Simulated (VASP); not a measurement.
# Ba2H3NO6: formation energy of a vacancy on the Ba site, part 7 of 11

Aim: the formation energy and local structure of a vacancy on the Ba site in Ba2H3NO6. The start is a cell from a database of measured crystal structures.

VASP 6.6.1, plane waves and PAW; the level of theory is named at each step.

So far. Step 5 (Reference Ba): The start already met the threshold, so nothing moved. Step 5 (Reference Ba): Energy at zero smearing: -1.91204 eV.

## (7) Going on with the relaxation, charge 0 (continued)

Level of this step: PBE, spin-polarised, with small moments to start from; plane waves and PAW (Ba_sv, O, N, H) (VASP).

Spin moment in the PAW sphere by atom:

```
atom  spin moment in the PAW sphere (μB)
 Ba1                               0.000
 Ba2                               0.000
 Ba3                              -0.004
  O4                              -0.007
  O5                              -0.213
  O6                              -0.216
  O7                               0.200
  O8                               0.210
  O9                              -0.219
 O10                              -0.035
 O11                              -0.026
 O12                              -0.033
 O13                              -0.029
 O14                              -0.031
 O15                              -0.039
 N16                               0.003
 N17                               0.003
 H18                               0.000
 H19                               0.001
 H20                               0.001
 H21                              -0.001
 H22                              -0.001
 H23                               0.001
```

Spin density in the ab plane at fractional z = 0.000, through the centre, with atoms of Ba and O and N within 0.45 Å of it.

Ten even steps from '0' (-7.99 × 1e-2 e/Å³) to '9' (0.36 × 1e-2 e/Å³), each cell a mean:
```
99999999999999842799
98999999999999878999
46899999999999999977
06999999999999999723
68999999999999998526
99999999999999998889
99999999999999999999
99999999999999999999
99999999999999999999
99999999999999999999
99999999999999999999
99999999999999999999
99999999999999999999
99999999999999999999
99987899999999999999
99833899999999999999
99622589999999999878
99851799999999997238
99977999999999996159
99999999999999971599
```
Columns run along a (7.1 Å), rows up along b (7.1 Å). Atoms in or near the plane, at fractional coordinates: Ba at (0.33, 0.66), O at (0.84, 0.04), O at (0.96, 0.80), O at (0.19, 0.16), N at (0.00, 0.00).

Valence density in the ab plane at fractional z = 0.000, through the centre, with atoms of Ba and O and N within 0.45 Å of it. It is the smooth field of the valence electrons, not physical close to the nuclei.

Ten even steps from '_' (0.0 e/Å³) to '@' (7.4 e/Å³), each cell a mean:
```
==::__________________________--==::--==
--..__________________________......::--
++::________________________________::++
##::__________....________________..**@@
--__________........______________::####
__________..........______________..::..
________....____....____________________
________..........______________________
________........________________________
________......__________________________
________________________________________
________________________________________
________________________________________
________________________________________
________....____________________________
____..==##==..__________________________
____::##@@==______________________....__
..::==****..____________________::==--..
--==--::..____________________..**%%++--
==--..________________________==@@##====
```
Columns run along a (7.1 Å), rows up along b (7.1 Å). Atoms in or near the plane, at fractional coordinates: Ba at (0.33, 0.66), O at (0.84, 0.04), O at (0.96, 0.80), O at (0.19, 0.16), N at (0.00, 0.00).

The run ended after 42 ionic steps, 0.034 eV below its first step, once the forces on the free atoms met EDIFFG = -0.03.

The 15 first neighbours (H and O) lie 2.98 Å from the site on average (2.82 to 3.10) in the perfect crystal and 2.85 Å on average after the relaxation (-4.4 %, spread from 2.66 to 2.98 Å).

Levels at the Fermi energy are partly filled: the carrier is shared among close levels or spread over a band.

## (8) The defect cell, charge 1

This cell carries charge +1, set by NELECT and balanced by a uniform background.

The input, INCAR:

```
SYSTEM = Ba3H6N2O12
PREC = Normal
ENCUT = 400
EDIFF = 1E-05
NELM = 120
ISMEAR = 0
SIGMA = 0.05
LREAL = Auto
ALGO = Fast
GGA = PE
NELECT = 117
NBANDS = 95
ISPIN = 2
MAGMOM = 0 0 0 0 0.6 0.6 0.6 0.6 0 0 0 0 0 0 0 0 0 0 0 0 0 0 0
LORBIT = 11
LWAVE = True
LCHARG = .FALSE.
NCORE = 4
IBRION = 2
NSW = 50
ISIF = 2
EDIFFG = -0.03
POTIM = 0.4
MAXMIX = 40
ISYM = 0
```

The input, POSCAR:

```
Ba3H6N2O12
1.0
    7.0720693552      0.0000000000      0.0000000000
   -3.5360346776      6.1245917190      0.0000000000
    0.0000000000      0.0000000000      7.6799165504
Ba O N H
3 12 2 6
Direct
    0.6666666700      0.3333333300      0.5000000000
    0.3333333300      0.6666666700      0.0000000000
    0.3333333300      0.6666666700      0.5000000000
    0.0013173300      0.4520009600      0.2521356200
    0.9964769400      0.4510637600      0.7481167000
    0.5507758700      0.5483328300      0.2488575800
    0.5441914700      0.5468784500      0.7500318100
    0.4538619700      0.0063386900      0.2539325600
    0.4357344200      0.9907470700      0.7493172900
    0.8192534100      0.0010464800      0.0008489200
    0.8205211100      0.0000000000      0.5000000000
    0.0102493900      0.8236888500      0.0025901200
    0.0000000000      0.8205211100      0.5000000000
    0.1769353700      0.1734669600      0.9973311200
    0.1794788900      0.1794788900      0.5000000000
    0.0000000000      0.0000000000      0.0000000000
    0.0000000000      0.0000000000      0.5000000000
    0.9983209600      0.3173768900      0.2480412300
    0.0011044700      0.3085431300      0.7535721800
    0.6830634800      0.6800902200      0.2487738200
    0.6871045600      0.6875431600      0.7461632900
    0.3095843400      0.0009776200      0.2481767400
    0.3166522400      0.0037203400      0.7435593500
```

The input, KPOINTS:

```
Automatic mesh
0
Gamma
2 2 2
0 0 0
```

PAW data sets: Ba_sv, O, N and H (PBE family, release 64).

Launch:

```
> mpirun -np 4 vasp_std
```

Log:

```text
[... set-up lines as in an earlier step ...]
 entering main loop
       N       E                     dE             d eps       ncg     rms          rms(c)
DAV:   1     0.649722684476E+03    0.64972E+03   -0.49574E+04  3048   0.911E+02
DAV:   2    -0.895315440343E+02   -0.73925E+03   -0.71063E+03  3937   0.248E+02
DAV:   3    -0.142470188367E+03   -0.52939E+02   -0.52241E+02  3736   0.675E+01
DAV:   4    -0.143957083520E+03   -0.14869E+01   -0.14826E+01  4616   0.932E+00
DAV:   5    -0.143975297801E+03   -0.18214E-01   -0.18208E-01  3728   0.101E+00BRMIX: very serious problems
 the old and the new charge density differ
 old charge density:   118.00000 new  117.00001
    0.262E+01
RMM:   6    -0.131585684783E+03    0.12390E+02   -0.40633E+01  3040   0.148E+01    0.174E+01
RMM:   7    -0.128666984276E+03    0.29187E+01   -0.73896E+00  3040   0.742E+00    0.155E+01
RMM:   8    -0.128027551630E+03    0.63943E+00   -0.17269E+00  3040   0.321E+00    0.106E+01
RMM:   9    -0.128938930980E+03   -0.91138E+00   -0.12462E+00  3040   0.278E+00    0.139E+01
[...]
RMM:  37    -0.127553626644E+03   -0.10856E-04   -0.48638E-05  2556   0.244E-02    0.414E-02
RMM:  38    -0.127553639730E+03   -0.13086E-04   -0.19469E-05  2206   0.147E-02    0.302E-02
RMM:  39    -0.127553641036E+03   -0.13061E-05   -0.10206E-05  2110   0.101E-02
   1 F= -.12755364E+03 E0= -.12754522E+03  d E =-.127554E+03  mag=    -3.0022
[... from here on, the cycles between the ionic steps are left out ...]
   2 F= -.12551002E+03 E0= -.12550156E+03  d E =0.204362E+01  mag=    -2.1672
   5 F= -.12801119E+03 E0= -.12800273E+03  d E =-.457553E+00  mag=    -3.0000
   9 F= -.12838228E+03 E0= -.12837378E+03  d E =-.239782E+00  mag=    -3.0001
  13 F= -.12854711E+03 E0= -.12853882E+03  d E =-.614835E-01  mag=    -3.0000
  17 F= -.12859332E+03 E0= -.12858504E+03  d E =-.320144E-02  mag=    -3.0000
  21 F= -.12859947E+03 E0= -.12859092E+03  d E =-.891896E-03  mag=    -3.0000
  25 F= -.12861281E+03 E0= -.12860312E+03  d E =-.142238E-01  mag=    -3.0000
  29 F= -.12862449E+03 E0= -.12861407E+03  d E =-.100720E-01  mag=    -3.0000
  33 F= -.12863940E+03 E0= -.12862868E+03  d E =-.558486E-02  mag=    -3.0000
  37 F= -.12865709E+03 E0= -.12864595E+03  d E =-.112574E-01  mag=    -3.0000
  41 F= -.12869761E+03 E0= -.12868673E+03  d E =-.122797E-01  mag=    -3.0000
  45 F= -.12871045E+03 E0= -.12869987E+03  d E =-.338618E-02  mag=    -3.0000
  49 F= -.12871435E+03 E0= -.12870389E+03  d E =-.390142E-02  mag=    -3.0000
  50 F= -.12871615E+03 E0= -.12870572E+03  d E =-.179133E-02  mag=    -3.0000
[...]
trial-energy change:   -0.001791  1 .order   -0.001804   -0.001923   -0.001685
 step:   0.4812(harm=  0.9683)  dis= 0.01003  next Energy=  -128.722097 (dE=-0.774E-02)
 writing wavefunctions
```

Elapsed: 14 min, on 4 MPI ranks of AMD EPYC 9R45, shared host; peak memory 0.69 GiB.

Parts of OUTCAR (step 8):

```text
 ion  position               nearest neighbor table
   1  0.667  0.333  0.500-   8 2.78   5 2.80   4 2.82   6 2.82   7 2.83   9 2.87  11 3.05  13 3.05
                            15 3.05   3 4.08   3 4.08   3 4.08
   2  0.333  0.667  0.000-   9 2.80   7 2.81   4 2.83   6 2.83   5 2.85   8 2.87  12 3.00  10 3.05
                            14 3.09   3 3.84   3 3.84
   3  0.333  0.667  0.500-   9 2.79   4 2.81   7 2.81   5 2.83   8 2.83   6 2.84  13 3.05  11 3.05
                            15 3.05   2 3.84   2 3.84   1 4.08   1 4.08   1 4.08
   4  0.001  0.452  0.252-  18 0.94   3 2.81   1 2.82   2 2.83
   5  0.996  0.451  0.748-  19 1.03   1 2.80   3 2.83   2 2.85
   6  0.551  0.548  0.249-  20 0.93   1 2.82   2 2.83   3 2.84
   7  0.544  0.547  0.750-  21 1.00   2 2.81   3 2.81   1 2.83
   8  0.454  0.006  0.254-  22 1.00   1 2.78   3 2.83   2 2.87
   9  0.436  0.991  0.749-  23 0.89   3 2.79   2 2.80   1 2.87
  10  0.819  0.001  0.001-  16 1.28   2 3.05
  11  0.821  0.000  0.500-  17 1.27   1 3.05   3 3.05
  12  0.010  0.824  0.003-  16 1.28   2 3.00
[...]
22  0.310  0.001  0.248-   8 1.00
  23  0.317  0.004  0.744-   9 0.89

 spin component 1
 k-point     1 :       0.0000    0.0000    0.0000
  band No.  band energies     occupation
    ...
     53      -1.4556      0.99989
     54      -1.4197      0.99643
     55      -1.4041      0.98781
     56      -1.3944      0.97590
     57      -1.3893      0.96650
     58      -1.2752      0.08122
     59      -1.2721      0.06893
     60      -1.1515      0.00000
     61       1.9975      0.00000
     62       2.4050      0.00000
    ...

 k-point     2 :       0.5000    0.0000    0.0000
  band No.  band energies     occupation
    ...
     54      -1.5407      1.00000
     55      -1.5084      1.00000
     56      -1.4384      0.99936
     57      -1.3712      0.90655
     58      -1.3394      0.66310
     59      -1.2005      0.00023
     60      -1.0362      0.00000
     61       2.0891      0.00000
     62       2.3594      0.00000
     63       4.9300      0.00000
    ...

  Total      -14.6706443    -14.5022994    -13.3667970      0.0354620     -0.1927400      0.0875929
  in kB      -70.6609732    -69.8501420    -64.3810093      0.1708024     -0.9283299      0.4218900
  external PRESSURE =     -68.2973748 kB  Pullay stress =       0.0000000 kB

 POSITION                                       TOTAL-FORCE (eV/Angst)
 -----------------------------------------------------------------------------------
      3.52879      2.04192      3.84664         0.006242     -0.012024      0.000774
      0.00645      4.09068      7.67906        -0.003969     -0.015468     -0.019413
     -0.01352      4.08046      3.83309         0.041090      0.004520     -0.005139
     -1.44015      2.67115      2.00076        -0.027297      0.051879      0.069091
     -1.42720      2.70170      5.64258        -0.073315      0.228218     -0.079419
      1.92261      3.54068      2.01695         0.007535     -0.052200      0.036308
      1.92037      3.55501      5.65446        -0.090982     -0.096636     -0.062622
     -0.47393      6.01336      2.02659         0.132110     -0.009005      0.074708
     -0.47213      6.02161      5.65726        -0.048169      0.007706     -0.023390
      5.80489      0.18601      7.66587         0.146499     -0.014238     -0.020639
      5.79450      0.01671      3.83145         0.039261     -0.052316      0.008393
      3.99557      4.94593      0.05328        -0.168429      0.128637     -0.034898
      4.13934      5.01434      3.86962         0.044144      0.030638      0.010206
      0.77620      0.99063      7.65991         0.011144     -0.009586     -0.031615
[...]
-----------------------------------------------------------------------------------
    total drift:                                0.004351      0.001919      0.007586

  FREE ENERGIE OF THE ION-ELECTRON SYSTEM (eV)
  ---------------------------------------------------
  free  energy   TOTEN  =      -128.7161462101 eV

  energy  without entropy=     -128.6952842795  energy(sigma->0) =     -128.70571524

 magnetization (x)
# of ion       s       p       d       tot
------------------------------------------
    1        0.001  -0.004   0.008   0.005
    2        0.001  -0.002   0.007   0.006
    3       -0.000  -0.036   0.009  -0.026
    4       -0.005  -0.322   0.000  -0.327
    5       -0.005  -0.307   0.000  -0.311
    6       -0.005  -0.317   0.000  -0.322
    7       -0.005  -0.312   0.000  -0.317
    8       -0.004  -0.302   0.000  -0.306
    9       -0.005  -0.305   0.000  -0.310
   10       -0.001  -0.095   0.000  -0.096
   11       -0.001  -0.083   0.000  -0.084
   12       -0.001  -0.098   0.000  -0.099
   13       -0.001  -0.078   0.000  -0.079
[...]
--------------------------------------------------
tot          0.001  -2.446   0.025  -2.421

[... 5 parts as in an earlier step ...]

[... 15 further parts left out ...]
[key lines of the parts left out:]
E-fermi :  -1.3246
```

CONTCAR:

```
Ba3H6N2O12
   1.00000000000000
     7.0720693552000000    0.0000000000000000    0.0000000000000000
    -3.5360346776000000    6.1245917189999997    0.0000000000000000
     0.0000000000000000    0.0000000000000000    7.6799165503999998
  Ba              O               N               H
     3    12     2     6
Direct
     0.6656737379393091    0.3333966435239178    0.5008702053881895
     0.3348669613908180    0.6679111632502507    0.9998884121650318
     0.3312097153501234    0.6662418241113539    0.4991057882996676
     0.0144288634844306    0.4361354562222928    0.2605182226006723
     0.0187532102160887    0.4411233506407596    0.7347195248073118
     0.5609140667861284    0.5781082203526073    0.2626270105042399
     0.5617671239055159    0.5804486785219721    0.7362659865928547
     0.4239051093588320    0.9818383388593662    0.2638818041635335
     0.4248336519374301    0.9831859382867533    0.7366300709754974
     0.8360043457618719    0.0303712964069948    0.9981714080134746
     0.8207150769963247    0.0027288014824011    0.4988920301000787
     0.9687553065048702    0.8075522240006998    0.0069369644243547
     0.9946695344847305    0.8187227595147143    0.5038621058609981
     0.1906286190278158    0.1617463943136146    0.9973955310034904
     0.1786133908068618    0.1764292084760921    0.4977766874649297
     0.9982996480321877    0.0001021607910316    0.0004218439671032
     0.9979225124621693    0.9992215883818487    0.5002682563737860
     0.9519412385164538    0.2861015140306680    0.2165011742826009
     0.9573798438937222    0.2934626896636731    0.7818056672818797
     0.7093602158956979    0.6623513058202274    0.2145222528580387
     0.7110889413832753    0.6707463450389076    0.7801010777617475
     0.3353877922369795    0.0423173466033019    0.2192426819836459
     0.3308406436283802    0.0382388317065369    0.7810436231268626
```

The steps of the relaxation (22 of 50):

```
step  energy less that of the first step (eV)  largest force (eV/Å)
   1                                   0.0000                5.8081
   3                                  -0.4548                1.3334
   6                                  -0.5883                1.6041
   8                                  -0.6741                1.3093
  10                                  -0.8449                1.2050
  13                                  -0.9935                0.7150
  15                                  -1.0363                0.3897
  17                                  -1.0397                0.2164
  20                                  -1.0449                0.4298
  22                                  -1.0484                0.3526
  24                                  -1.0586                0.2581
  27                                  -1.0634                0.3121
  29                                  -1.0709                0.4690
  31                                  -1.0763                0.2365
  34                                  -1.0916                0.3406
  36                                  -1.0954                0.3553
  38                                  -1.1111                0.4264
  41                                  -1.1440                0.3604
  43                                  -1.1534                0.3271
  45                                  -1.1568                0.1666
  48                                  -1.1601                0.4557
  50                                  -1.1625                0.2525
```

The atoms that moved most (Å):

```
atom      dx      dy      dz  length
 H20   0.249  -0.109  -0.263   0.378
 H18  -0.217  -0.192  -0.242   0.378
 H21   0.229  -0.103   0.261   0.362
 H23  -0.022   0.211   0.288   0.358
 H19  -0.256  -0.092   0.217   0.348
 H22   0.036   0.253  -0.222   0.339
 O12  -0.236  -0.099   0.033   0.258
  O7   0.006   0.206  -0.106   0.231
```

Final coordinates:

```xyz
23
Lattice="7.0721 0.0000 0.0000 -3.5360 6.1246 0.0000 0.0000 0.0000 7.6799" Properties=species:S:1:pos:R:3 pbc="T T T"
Ba    3.5288    2.0419    3.8466
Ba    0.0064    4.0907   -0.0009
Ba   -0.0135    4.0805    3.8331
O    -1.4401    2.6712    2.0008
O     5.6449    2.7017    5.6426
O     1.9226    3.5407    2.0170
O     1.9204    3.5550    5.6545
O     3.0621   -0.1112    2.0266
O    -0.4721    6.0216    5.6573
O     5.8049    0.1860   -0.0140
O     5.7945    0.0167    3.8314
O    -3.0765    4.9459    0.0533
O    -2.9327    5.0143    3.8696
O     0.7762    0.9906    7.6599
O     0.6393    1.0806    3.8229
N    -0.0124    0.0006    0.0032
N    -0.0119   -0.0048    3.8420
H     5.7205    1.7523    1.6627
H    -1.3391    1.7973    6.0042
H     2.6745    4.0566    1.6475
H     2.6571    4.1080    5.9911
H     2.2222    0.2592    1.6838
H     2.2045    0.2342    5.9984
```

The run used up its steps with a largest force of 0.25 eV/Å at its last finished step, so it is continued.

(Part 7 of 11 ends here.)

[Lines on the potential files, build, host, timing and source positions are cut from VASP's logs without a mark.]

[Logs are printed without paths, hosts, clocks, repeated set-up lines and the standing remarks that a program may print on its own settings, such as how far it seeks lower states.]

[Hosts, paths, dates, database ids (printed as entryN), source tags and the programs' standing remarks are cut or masked in the printed files.]

[In band tables of VASP the shares of atoms and orbitals are scaled to a sum of 1 inside the atoms' spheres.]

[Runs that stopped without an error message from VASP are left out.]
